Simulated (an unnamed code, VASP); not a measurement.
## ZnSe (Stilleite) in two plane-wave programs

Wanted: the spread between two codes on one cell, functional and k mesh. The structure shown is the end of the unnamed-code relaxation below.

Program: the unnamed code. Level of theory: plane waves, with VASP 6.6.1 beside it; PBE. Results are calculated unless marked as measured.

## Step 1: The starting structure

The structure is orthorhombic, space group Imm2 (No. 44). The conventional cell has a = 3.973 Å, b = 4.054 Å, c = 5.797 Å, α = 90.00°, β = 90.00°, γ = 90.00°. Zn has 4 Se at 2.47 to 2.48 Å nearest. Se has 4 Zn at 2.47 to 2.48 Å nearest. Farther neighbours and most contacts between anions are not listed.

## Step 2: unnamed code: relaxation, PBE

The unnamed code runs on its PAW soft_1 files.

This run makes the geometry at which the two programs are then compared.

input.yaml

```yaml
crystal:
  lattice:
    - [-0.0286763412, 2.8376645449, 2.8827458644]
    - [2.8376645449, -0.0286763412, 2.8827458644]
    - [2.8089882038, 2.8089882038, 0.0]
  atoms:
    - { symbol: Zn, position: [0.0008143859, 0.0008143859, -0.0008143859] }
    - { symbol: Se, position: [0.7491856141, 0.7491856141, 0.7508143859] }
  conventional_axes: [[0, 0, 1], [1, -1, 0], [1, 1, -1]]
kpoints:
  mp_grid: { grid: [12, 12, 12] }
hamiltonian:
  xc: pbe
  pseudopotentials: { kind: paw, paw: { folder: soft_1 } }
scf:
  occupations: { method: gaussian, width: 0.02 }
output:
  forces: true
  stress: true
  eigenvalues: true
relax:
  adjacent_minimum: "off"
  f_tol: 0.001
  max_steps: 60
  cell: { stress_tol: 0.01, fix: [a, angles] }
```

On the command line:

```
dft run input.yaml --threads 4 --pin off --max-ram 10240MiB --backend cpu --events-out ev --progress --plain --runs-dir out
```

Numbers of over 12 decimals in the logs are rounded to 6 here.

The program printed:

```text
Engine: dft, aarch64-unknown-linux-gnu
Pseudopotentials: kind: paw
Pseudopotential: Zn, paw, valence charge 12, recommended cutoff 420 eV (normal), soft_1/Zn.paw
Pseudopotential: Se, paw, valence charge 16, recommended cutoff 420 eV (normal), soft_1/Se.paw
Functional definition: PBE
  parameter kappa = 0.804
  parameter beta = 0.066725
  exchange = pbe_x(kappa = kappa, mu = beta*pi^2/3)
  correlation = pbe_c(beta = beta)
Crystal: 2 atoms, lattice volume = 46.421 Å³
Basis set: ecut = 420 eV, 917 PW (Γ), exchange–correlation on 60×60×54 points (8 copies of the dense FFT grid, shifted against one another)
Bands: 18, of which v1, the nominal top of the filled ones, is band 14 counted from 1 (13 counted from 0)
Symmetry: 4 space group operations
Space group: Imm2 (ITA 44), of the structure as read, at distance tolerance 3.6e-5 Å
k-points: 280 of 1728 (time reversal used)
Non-local potential: Zn, projectors of the file, l = 0: 2, l = 1: 2, l = 2: 3, l = 3: 1
Non-local potential: Se, projectors of the file, l = 0: 2, l = 1: 2, l = 2: 3, l = 3: 1
PAW form: soft (Blöchl's): semilocal exchange-correlation on the pseudo side does not see the compensation charge
PAW one-centre angular grid: Zn, 590 points (default); XC on 64 Gauss nodes
PAW one-centre angular grid: Se, 590 points (default); XC on 64 Gauss nodes
Initial density: superposition of atomic densities (chi_scale 0.1, normalization cell, long waves kept (reshape's long-wave potential 0.00 eV rms))
Initial wavefunctions: pseudopotential atomic-orbital guess
Functional: x = pbe(κ = 0.804, μ = 0.219515), c = pbe(β = 0.066725)
SCF iter   1: F=—  HF=-8789.884027 eV  |F-HF|=—  |Δ(HF+E_count)|=         —  Δρ=6.13e-2  dr2=1.07e0  ethr=3.10e-3  ⟨swp⟩=6.1  Hψ=27342  notcnv=0
preconditioner: auto → none  [insulator: Δε(μ)=0.995 eV  Ē_g=12.696 eV  σ=0.020 eV  W_gap=1.00  n_scr=14 (ndim 8)  ℏωp=23.1 eV  f_vac=0.066  D(μ)=0.00/eV (n_scr^D=0)  ε∞_Penn≈4.3]
SCF iter   2: F=—  HF=-8789.636799 eV  |F-HF|=—  |Δ(HF+E_count)|=   2.47e-1  Δρ=2.54e-2  dr2=2.02e-1  ethr=3.10e-3  ⟨swp⟩=3.0  Hψ=11691  notcnv=0
SCF iter   3: F=—  HF=-8789.548699 eV  |F-HF|=—  |Δ(HF+E_count)|=   8.81e-2  Δρ=1.22e-2  dr2=3.65e-2  ethr=7.22e-4  ⟨swp⟩=2.0  Hψ=10656  notcnv=0
SCF iter   4: F=—  HF=-8789.543149 eV  |F-HF|=—  |Δ(HF+E_count)|=   5.55e-3  Δρ=2.80e-3  dr2=2.11e-3  ethr=1.30e-4  ⟨swp⟩=2.0  Hψ=10641  notcnv=0
SCF iter   5: F=—  HF=-8789.543393 eV  |F-HF|=—  |Δ(HF+E_count)|=   2.44e-4  Δρ=1.04e-3  dr2=3.21e-4  ethr=7.55e-6  ⟨swp⟩=2.0  Hψ=8680  notcnv=0
SCF iter   6: F=—  HF=-8789.543485 eV  |F-HF|=—  |Δ(HF+E_count)|=   9.15e-5  Δρ=6.49e-5  dr2=1.67e-6  ethr=1.15e-6  ⟨swp⟩=2.7  Hψ=8972  notcnv=0
SCF iter   7: F=—  HF=-8789.543486 eV  |F-HF|=—  |Δ(HF+E_count)|=   1.13e-6  Δρ=2.88e-5  dr2=3.41e-7  ethr=5.97e-9  ⟨swp⟩=2.0  Hψ=8960  notcnv=0
SCF iter   8: F=-8789.543486 eV  HF=-8789.543486 eV  |F-HF|=1.78e-8  |Δ(HF+E_count)|=   6.66e-8  Δρ=1.02e-5  dr2=2.60e-8  ethr=3.57e-10  ⟨swp⟩=5.9  Hψ=25443  notcnv=0
SCF 1 converged in 8 iterations: F = -8789.543486 eV  dr2 = 2.60e-8
  greatest PAW one-centre occupation: 1.000 electrons in one spin orbital (limit 2), on the Se atom at site 1 (counted from 0), in its partial waves of l = 2
relax step   1: F+E_penalty+E_count = -8789.54348556 eV  Δ(F+E_penalty+E_count) = +0.000e0 eV  max|allowed force component| = 5.334e-2 eV/Å  Δτ_max = 0.0000 Å  P = +0.864 GPa  Ω = 46.421 Å³  fix = [a, alpha, beta, gamma]  reactions: a +2.001 GPa  (8 SCF iters, dr2 threshold 1.00e-7 eV, accepted)
[...]
relax step   2: F+E_penalty+E_count = -8789.54394637 eV  Δ(F+E_penalty+E_count) = -4.608e-4 eV  max|allowed force component| = 2.724e-2 eV/Å  Δτ_max = 0.0026 Å  P = +0.606 GPa  Ω = 46.614 Å³  energy of the carried Pulay correction = -7.709e-5 eV  fix = [a, alpha, beta, gamma]  reactions: a +1.718 GPa  (4 SCF iters, dr2 threshold 2.00e-7 eV, accepted)
[...]
relax step   3: F+E_penalty+E_count = -8789.54403066 eV  Δ(F+E_penalty+E_count) = -8.429e-5 eV  max|allowed force component| = 1.056e-3 eV/Å  Δτ_max = 0.0022 Å  P = +0.512 GPa  Ω = 46.681 Å³  energy of the carried Pulay correction = -1.039e-4 eV  fix = [a, alpha, beta, gamma]  reactions: a +1.545 GPa  (4 SCF iters, dr2 threshold 5.64e-8 eV, accepted)
[...]
relax step   4: F+E_penalty+E_count = -8789.54403163 eV  Δ(F+E_penalty+E_count) = -9.684e-7 eV  max|allowed force component| = 3.869e-5 eV/Å  Δτ_max = 0.0001 Å  P = +0.514 GPa  Ω = 46.680 Å³  energy of the carried Pulay correction = -1.031e-4 eV  fix = [a, alpha, beta, gamma]  reactions: a +1.542 GPa  (5 SCF iters, dr2 threshold 6.97e-11 eV, accepted)
[...]
relax step   5: F+E_penalty+E_count = -8789.54413451 eV  Δ(F+E_penalty+E_count) = -1.029e-4 eV  max|allowed force component| = 4.240e-5 eV/Å  Δτ_max = 0.0000 Å  P = +0.514 GPa  Ω = 46.680 Å³  fix = [a, alpha, beta, gamma]  reactions: a +1.542 GPa  stress off target by 9.40e-4 GPa on what of the cell is left free  SCF on the basis re-selected at this cell (its energy is not comparable with the rows above)  (8 SCF iters)
basis re-selected at this cell: Δ(F+E_penalty+E_count) = -1.029e-4 eV, ΔP = -0.000 GPa vs the last step (what re-selecting the basis moved, of the pressure what is left beyond the Pulay correction that the steps carried, after the strain that the cell walked since its last selection, with what the two solves' SCF thresholds leave and, on support functions, any second-order correction that the steps lacked; it is no m [...]
SCF converged after 8 iterations
Free energy (F): -8789.544135 eV
Harris-Foulkes:  -8789.544135 eV  (|F-HF|=1.82e-12)
Internal energy: -8789.544135 eV  (E = F + TS)
E sigma→0 (E₀):  -8789.544135 eV
Fermi energy:    6.836821 eV
--- Per-component energies (eV) ---
  E_band       = -395.647660
  E_kinetic    = 257.610050
  E_local      = -4877.425576  (includes V_loc(G=0)·N_el)
  E_nonlocal   = 466.196048
  E_hartree    = 2253.909154
  E_xc         = -163.226416
  E_vxc        = -140.982311  (∫ρ·V_xc dr)
  E_paw        = -4028.259358  (= ΣΔE_a)
  E_vpaw       = -608.863573  (= ΣTr[D̂ρ^β])
  E_aug_tail   = -0.000618  (compensation charges beyond the density's cutoff)
  E_ewald      = -2698.347420
  E_smearing   = -0.000000  (= −TS)
  E_closure    = -0.000000  (closes the sum)
  Σ components = -8789.544135   (vs F -8789.544135, Δ=0.00e0)
--- Forces (eV/Å), atoms counted from 1 ---
  atom   1  Zn    -0.00000000    -0.00000000     0.00004242
  atom   2  Se     0.00000000     0.00000000    -0.00004237
  max |Σ_I F_I| component: 4.88e-8 eV/Å
--- Stress (GPa, compression-positive) ---
        0.771441       0.770501       0.000000
        0.770501       0.771441       0.000000
        0.000000       0.000000       0.000096
  P = ⅓ Tr σ = 0.5143 GPa (5.143 kbar)
--- Band table (eV; the first three rows and the last of 280) ---
  k-point 0: bands = [... 10 lower, 0.1012, 6.1476, 6.1737, 6.2904, 7.3833, 11.9021, 12.0361, 12.1437]
  k-point 1: bands = [... 10 lower, 0.1001, 5.4949, 6.1078, 6.1285, 7.9926, 12.0061, 12.0269, 12.1954]
  k-point 2: bands = [... 10 lower, 0.0982, 4.3688, 5.9394, 5.9397, 8.6340, 12.0721, 12.3240, 12.4623]
  k-point 279: bands = [... 10 lower, 0.2534, 1.4832, 4.0834, 4.2874, 9.2678, 9.8470, 16.6067, 17.2792]
--- Relaxed structure (4 steps of the walk, 4 accepted, 1 SCFs on fresh bases) ---
  F+E_penalty+E_count = -8789.54413451 eV   max|allowed force component| = 4.240e-5 eV/Å   (the final SCF, on the basis selected at the relaxed cell)
  cell:  # Å, volume = 46.6795 Å³
    - [-0.028705, 2.837693, 2.898746]
    - [2.837693, -0.028705, 2.898746]
    - [2.808988, 2.808988, 4.872055712548614e-11]
  atoms:
    - { symbol: Zn, position: [0.00165559, 0.00165559, -0.00165559] }
    - { symbol: Se, position: [0.748344, 0.748344, 0.751656] }
```

Elapsed: 25 s, on 4 threads of Arm Neoverse V2, shared host; peak memory 0.61 GiB.

The column dr2 measures how far the density is from self-consistency, as an energy; F and HF (Harris–Foulkes) agree once it is small.

## Step 3: VASP: single point, PBE, pair 1

The same cell, functional, mesh and smearing now go to VASP, with its own data sets.

Lines of VASP's logs that name or quote its potential files are left out.

INCAR

```
SYSTEM = ZnSe
PREC = Accurate
ENCUT = 500
EDIFF = 1E-06
NELM = 120
ISMEAR = 0
SIGMA = 0.02
LREAL = .FALSE.
ALGO = Normal
GGA = PE
NBANDS = 15
LORBIT = 11
LWAVE = .FALSE.
LCHARG = .FALSE.
ISIF = 2
LASPH = .TRUE.
GGA_COMPAT = .FALSE.
EFERMI = MIDGAP
KPAR = 2
```

POSCAR

```
ZnSe
1.0
   -0.0287048499      2.8376930537      2.8987457805
    2.8376930537     -0.0287048499      2.8987457805
    2.8089882038      2.8089882038      0.0000000000
Zn Se
1 1
Direct
    0.0016555926      0.0016555926      0.9983444074
    0.7483444074      0.7483444074      0.7516555926
```

KPOINTS

```
Automatic mesh
0
Gamma
12 12 12
0 0 0
```

PAW data sets: Zn and Se (PBE family, release 64).

On the command line:

```
mpirun -np 2 vasp_std
```

The program printed:

```text
[banner, memory and clock lines left out]
running    2 mpi-ranks, on    1 nodes
 distrk:  each k-point on    1 cores,    2 groups
 distr:  one band on    1 cores,    1 groups

 POSCAR found type information on POSCAR ZnSe
 POSCAR found :  2 types and       2 ions
 LDA part: xc-table for (Slater+PW92), standard interpolation
 POSCAR, INCAR and KPOINTS ok, starting setup
 FFT: planning ... GRIDC
 FFT: planning ... GRID_SOFT
 FFT: planning ... GRID
 WAVECAR not read
 entering main loop
       N       E                     dE             d eps       ncg     rms          rms(c)
DAV:   1     0.852824385894E+02    0.85282E+02   -0.86590E+03  8408   0.133E+03
DAV:   2    -0.889400422214E+00   -0.86172E+02   -0.81296E+02  9303   0.252E+02
DAV:   3    -0.627283319223E+01   -0.53834E+01   -0.53610E+01 10311   0.627E+01
DAV:   4    -0.631748047122E+01   -0.44647E-01   -0.44641E-01  9961   0.614E+00
DAV:   5    -0.631770050061E+01   -0.22003E-03   -0.22003E-03 10899   0.395E-01    0.454E+00
DAV:   6    -0.604589918202E+01    0.27180E+00   -0.57040E-01 12544   0.249E+01    0.348E+00
DAV:   7    -0.602776186154E+01    0.18137E-01   -0.15928E-01  9499   0.369E+00    0.148E+00
DAV:   8    -0.602765547157E+01    0.10639E-03   -0.44626E-03 10725   0.644E-01    0.441E-01
DAV:   9    -0.602791758530E+01   -0.26211E-03   -0.10881E-03  9870   0.257E-01    0.683E-02
DAV:  10    -0.602801617894E+01   -0.98594E-04   -0.15202E-04 10494   0.971E-02    0.182E-02
DAV:  11    -0.602802087040E+01   -0.46915E-05   -0.29265E-05  9541   0.401E-02    0.527E-03
DAV:  12    -0.602802206454E+01   -0.11941E-05   -0.31571E-06 10822   0.110E-02    0.341E-03
DAV:  13    -0.602802213069E+01   -0.66152E-07   -0.55786E-07  7455   0.615E-03
   1 F= -.60280221E+01 E0= -.60280221E+01  d E =0.000000E+00
```

From OUTCAR (step 3):

```text
ion  position               nearest neighbor table
   1  0.002  0.002  0.998-   2 2.47   2 2.47   2 2.48   2 2.48
   2  0.748  0.748  0.752-   1 2.47   1 2.47   1 2.48   1 2.48

  LATTYP: Found a body centered orthorhombic cell.
 ALAT       =     3.9725092144
 B/A-ratio  =     1.0204378572
 C/A-ratio  =     1.4594029235

 Subroutine GETGRP returns: Found  4 space group operations
 (whereof  4 operations were pure point group operations)

The static configuration has the point symmetry C_2v.

 Found    280 irreducible k-points:

   k-points           NKPTS =    280   k-points in BZ     NKDIM =    280   number of bands    NBANDS=     15

   dimension x,y,z NGX =    30 NGY =   30 NGZ =   30
   dimension x,y,z NGXF=    60 NGYF=   60 NGZF=   60

   ENCUT  =  500.0 eV  36.75 Ry    6.06 a.u.   7.40  7.40  7.24*2*pi/ulx,y,z

   NELECT =      18.0000    total number of electrons

 k-points in reciprocal lattice and weights: Automatic mesh
   0.00000000  0.00000000  0.00000000       0.001
   0.08333333  0.00000000  0.00000000       0.002
   0.16666667  0.00000000  0.00000000       0.002
   0.25000000 -0.00000000  0.00000000       0.002
   0.33333333 -0.00000000  0.00000000       0.002
   0.41666667 -0.00000000  0.00000000       0.002
   0.50000000 -0.00000000  0.00000000       0.001
   0.08333333  0.08333333  0.00000000       0.001
   0.16666667  0.08333333  0.00000000       0.002
[...]
0.25000000  0.25000000  0.50000000       0.001
  -0.25000000  0.25000000  0.50000000       0.001

 average (electrostatic) potential at core
       1 -37.2501       2 -56.1332

 E-fermi :   2.0332

 k-point     1 :       0.0000    0.0000    0.0000
  band No.  band energies     occupation
    ...
      5      -4.7125      2.00000
      6      -4.7093      2.00000
      7       1.3418      2.00000
      8       1.3673      2.00000
      9       1.4846      2.00000
     10       2.5818      0.00000
     11       7.0885      0.00000
     12       7.2225      0.00000
     13       7.3297      0.00000
     14      11.2309      0.00000
    ...

 k-point     2 :       0.0833    0.0000    0.0000
  band No.  band energies     occupation
    ...
      5      -4.7130      2.00000
      6      -4.7100      2.00000
      7       0.6171      2.00000
      8       1.2823      2.00000
      9       1.4211      2.00000
     10       3.2029      0.00000
     11       7.0603      0.00000
     12       7.3079      0.00000
     13       7.4440      0.00000
     14      11.6606      0.00000
    ...

 k-point     3 :       0.1667    0.0000    0.0000
  band No.  band energies     occupation
    ...
      5      -4.7135      2.00000
      6      -4.7110      2.00000
      7      -0.5171      2.00000
      8       1.1068      2.00000
      9       1.2578      2.00000
     10       3.8829      0.00000
     11       7.1935      0.00000
     12       7.5680      0.00000
     13       7.7123      0.00000
     14      11.6877      0.00000
    ...

  Total        0.2864977      0.2864977      0.0634629      0.2255763      0.0000000      0.0000000
  in kB        9.8334351      9.8334351      2.1782307      7.7424355      0.0000000      0.0000000
  external PRESSURE =       7.2817003 kB  Pullay stress =       0.0000000 kB

  energy-cutoff  :      500.00
  volume of cell :       46.68
      direct lattice vectors                 reciprocal lattice vectors
    -0.028704850  2.837693054  2.898745781    -0.174434959  0.174434959  0.172488393
     2.837693054 -0.028704850  2.898745781     0.174434959 -0.174434959  0.172488393
     2.808988204  2.808988204  0.000000000     0.178000036  0.178000036 -0.172488393

 POSITION                                       TOTAL-FORCE (eV/Angst)
 -----------------------------------------------------------------------------------
      2.80899      2.80899      0.00960        -0.000000     -0.000000      0.000898
      4.21348      4.21348      4.33852         0.000000      0.000000     -0.000898
 -----------------------------------------------------------------------------------
    total drift:                                0.000001      0.000001     -0.000399

  FREE ENERGIE OF THE ION-ELECTRON SYSTEM (eV)
  ---------------------------------------------------
  free  energy   TOTEN  =        -6.0280221307 eV

  energy  without entropy=       -6.0280221307  energy(sigma->0) =       -6.02802213

 total charge
# of ion       s       p       d       tot
------------------------------------------
    1        0.529   0.427   9.783  10.739
    2        1.438   2.414   0.028   3.880
--------------------------------------------------
tot          1.966   2.841   9.812  14.619

[... 3 further parts left out ...]
```

The run ends at a pressure of 0.73 GPa, with forces up to 9.0e-4 eV/Å.

## Step 4: Comparison

Known differences besides the potentials themselves: the data sets hold 28 valence electrons in the unnamed code (on its PAW soft_1 files) and 18 in VASP; the cutoff is 420 eV in the unnamed code and 500 eV in VASP; the unnamed code's pressure holds a Pulay correction, VASP's none. Total energies have different zeros and are not compared.

Compared:

| quantity | unnamed code | VASP | difference |
| --- | --- | --- | --- |
| pressure (GPa) | 0.51 | 0.73 | -0.21 |
| gap on the k mesh (eV) | 1.093 | 1.097 | -0.004 |

A gap on the mesh is an upper bound, since the band edges may lie between its points.

## Step 5: unnamed code: relaxation, PBE

This run makes the geometry at which the two programs are then compared. The cell compared in this pair holds 47.31 Å³, against 46.68 Å³ for the pair before.

The structure compared here is the end of the unnamed-code relaxation.

input.yaml, the sections that differ from step 2:

```yaml
crystal:
  lattice:
    - [0.0143315725, 2.8806460661, 2.8663144936]
    - [2.8806460661, 0.0143315725, 2.8663144936]
    - [2.8949776385, 2.8949776385, 0.0]
  atoms:
    - { symbol: Zn, position: [0.0, 0.0, 0.0] }
    - { symbol: Se, position: [0.75, 0.75, 0.75] }
  conventional_axes: [[0, 0, 1], [1, -1, 0], [1, 1, -1]]
# kpoints, hamiltonian, scf, output, relax: as in step 2
```

On the command line:

```
dft run input.yaml --threads 4 --pin off --max-ram 10240MiB --backend cpu --events-out ev --progress --plain --runs-dir out
```

The program printed:

```text
[...]
Crystal: 2 atoms, lattice volume = 47.569 Å³
Basis set: ecut = 420 eV, 941 PW (Γ), exchange–correlation on 60×60×60 points (8 copies of the dense FFT grid, shifted against one another)
Bands: 18, of which v1, the nominal top of the filled ones, is band 14 counted from 1 (13 counted from 0)
Symmetry: 4 space group operations
[...]
k-points: 280 of 1728 (time reversal used)
[...]
--- Relaxed structure (4 steps of the walk, 4 accepted, 1 SCFs on fresh bases) ---
[...]
cell:  # Å, volume = 47.3050 Å³
    - [0.014184, 2.880794, 2.850123]
    - [2.880794, 0.014184, 2.850123]
    - [2.894978, 2.894978, -5.0499768707103154e-11]
  atoms:
    - { symbol: Zn, position: [-0.000780514, -0.000780514, 0.000780514] }
    - { symbol: Se, position: [0.750781, 0.750781, 0.749219] }
[key lines of the parts left out:]
SCF converged after 6 iterations
Free energy (F): -8789.547595 eV
Fermi energy:    6.609571 eV
P = ⅓ Tr σ = -0.2411 GPa (-2.411 kbar)
```

Run time: 26 s. Hardware: 4 threads of Arm Neoverse V2, shared host; peak memory 0.59 GiB.

## Step 6: VASP: single point, PBE, pair 2

The same cell, functional, mesh and smearing now go to VASP, with its own data sets.

INCAR is that of step 3.

POSCAR

```
ZnSe
1.0
    0.0141837483      2.8807938902      2.8501228052
    2.8807938902      0.0141837483      2.8501228052
    2.8949776385      2.8949776385     -0.0000000001
Zn Se
1 1
Direct
    0.9992194863      0.9992194863      0.0007805137
    0.7507805137      0.7507805137      0.7492194863
```

KPOINTS is that of step 3.

On the command line:

```
mpirun -np 2 vasp_std
```

The program printed:

```text
[... set-up lines as in an earlier step ...]
 entering main loop
       N       E                     dE             d eps       ncg     rms          rms(c)
DAV:   1     0.858676385231E+02    0.85868E+02   -0.86525E+03  8400   0.131E+03
DAV:   2    -0.732715972850E+00   -0.86600E+02   -0.81823E+02  9296   0.253E+02
DAV:   3    -0.627488840138E+01   -0.55422E+01   -0.55190E+01 10157   0.634E+01
DAV:   4    -0.632196600581E+01   -0.47078E-01   -0.47071E-01 10045   0.633E+00
[...]
DAV:  11    -0.603228657410E+01   -0.70909E-05   -0.28020E-05  9541   0.378E-02    0.531E-03
DAV:  12    -0.603228777181E+01   -0.11977E-05   -0.26870E-06 10808   0.997E-03    0.336E-03
DAV:  13    -0.603228784917E+01   -0.77359E-07   -0.57649E-07  7331   0.618E-03
   1 F= -.60322878E+01 E0= -.60322878E+01  d E =0.000000E+00
```

Parts of OUTCAR (step 6):

```text
  Total       -0.0466798     -0.0466798      0.0592755     -0.1074174      0.0000000      0.0000000
  in kB       -1.5810021     -1.5810021      2.0076061     -3.6381262      0.0000000      0.0000000
  external PRESSURE =      -0.3847994 kB  Pullay stress =       0.0000000 kB

 POSITION                                       TOTAL-FORCE (eV/Angst)
 -----------------------------------------------------------------------------------
      2.89498      2.89498      5.69580         0.000000      0.000000     -0.000076
      4.34247      4.34247      4.27963         0.000000      0.000000      0.000076
 -----------------------------------------------------------------------------------
    total drift:                                0.000002      0.000002      0.000616

  FREE ENERGIE OF THE ION-ELECTRON SYSTEM (eV)
  ---------------------------------------------------
  free  energy   TOTEN  =        -6.0322878492 eV

  energy  without entropy=       -6.0322878492  energy(sigma->0) =       -6.03228785

[... 1 part as in an earlier step ...]

[... 2 further parts left out ...]
[key lines of the parts left out:]
E-fermi :   1.8687
```

The run ends at a pressure of -0.04 GPa.

(Part 1 of 2 ends here.)

[Lines on the potential files, build, host, timing and source positions are cut from VASP's logs without a mark.]

[Logs are printed without paths, hosts, clocks, repeated set-up lines and the standing remarks that a program may print on its own settings, such as how far it seeks lower states.]

[Hosts, paths, dates, database ids (printed as entryN), source tags and the programs' standing remarks are cut or masked in the printed files.]

[VASP runs that did not converge can be left out without a line of their own.]
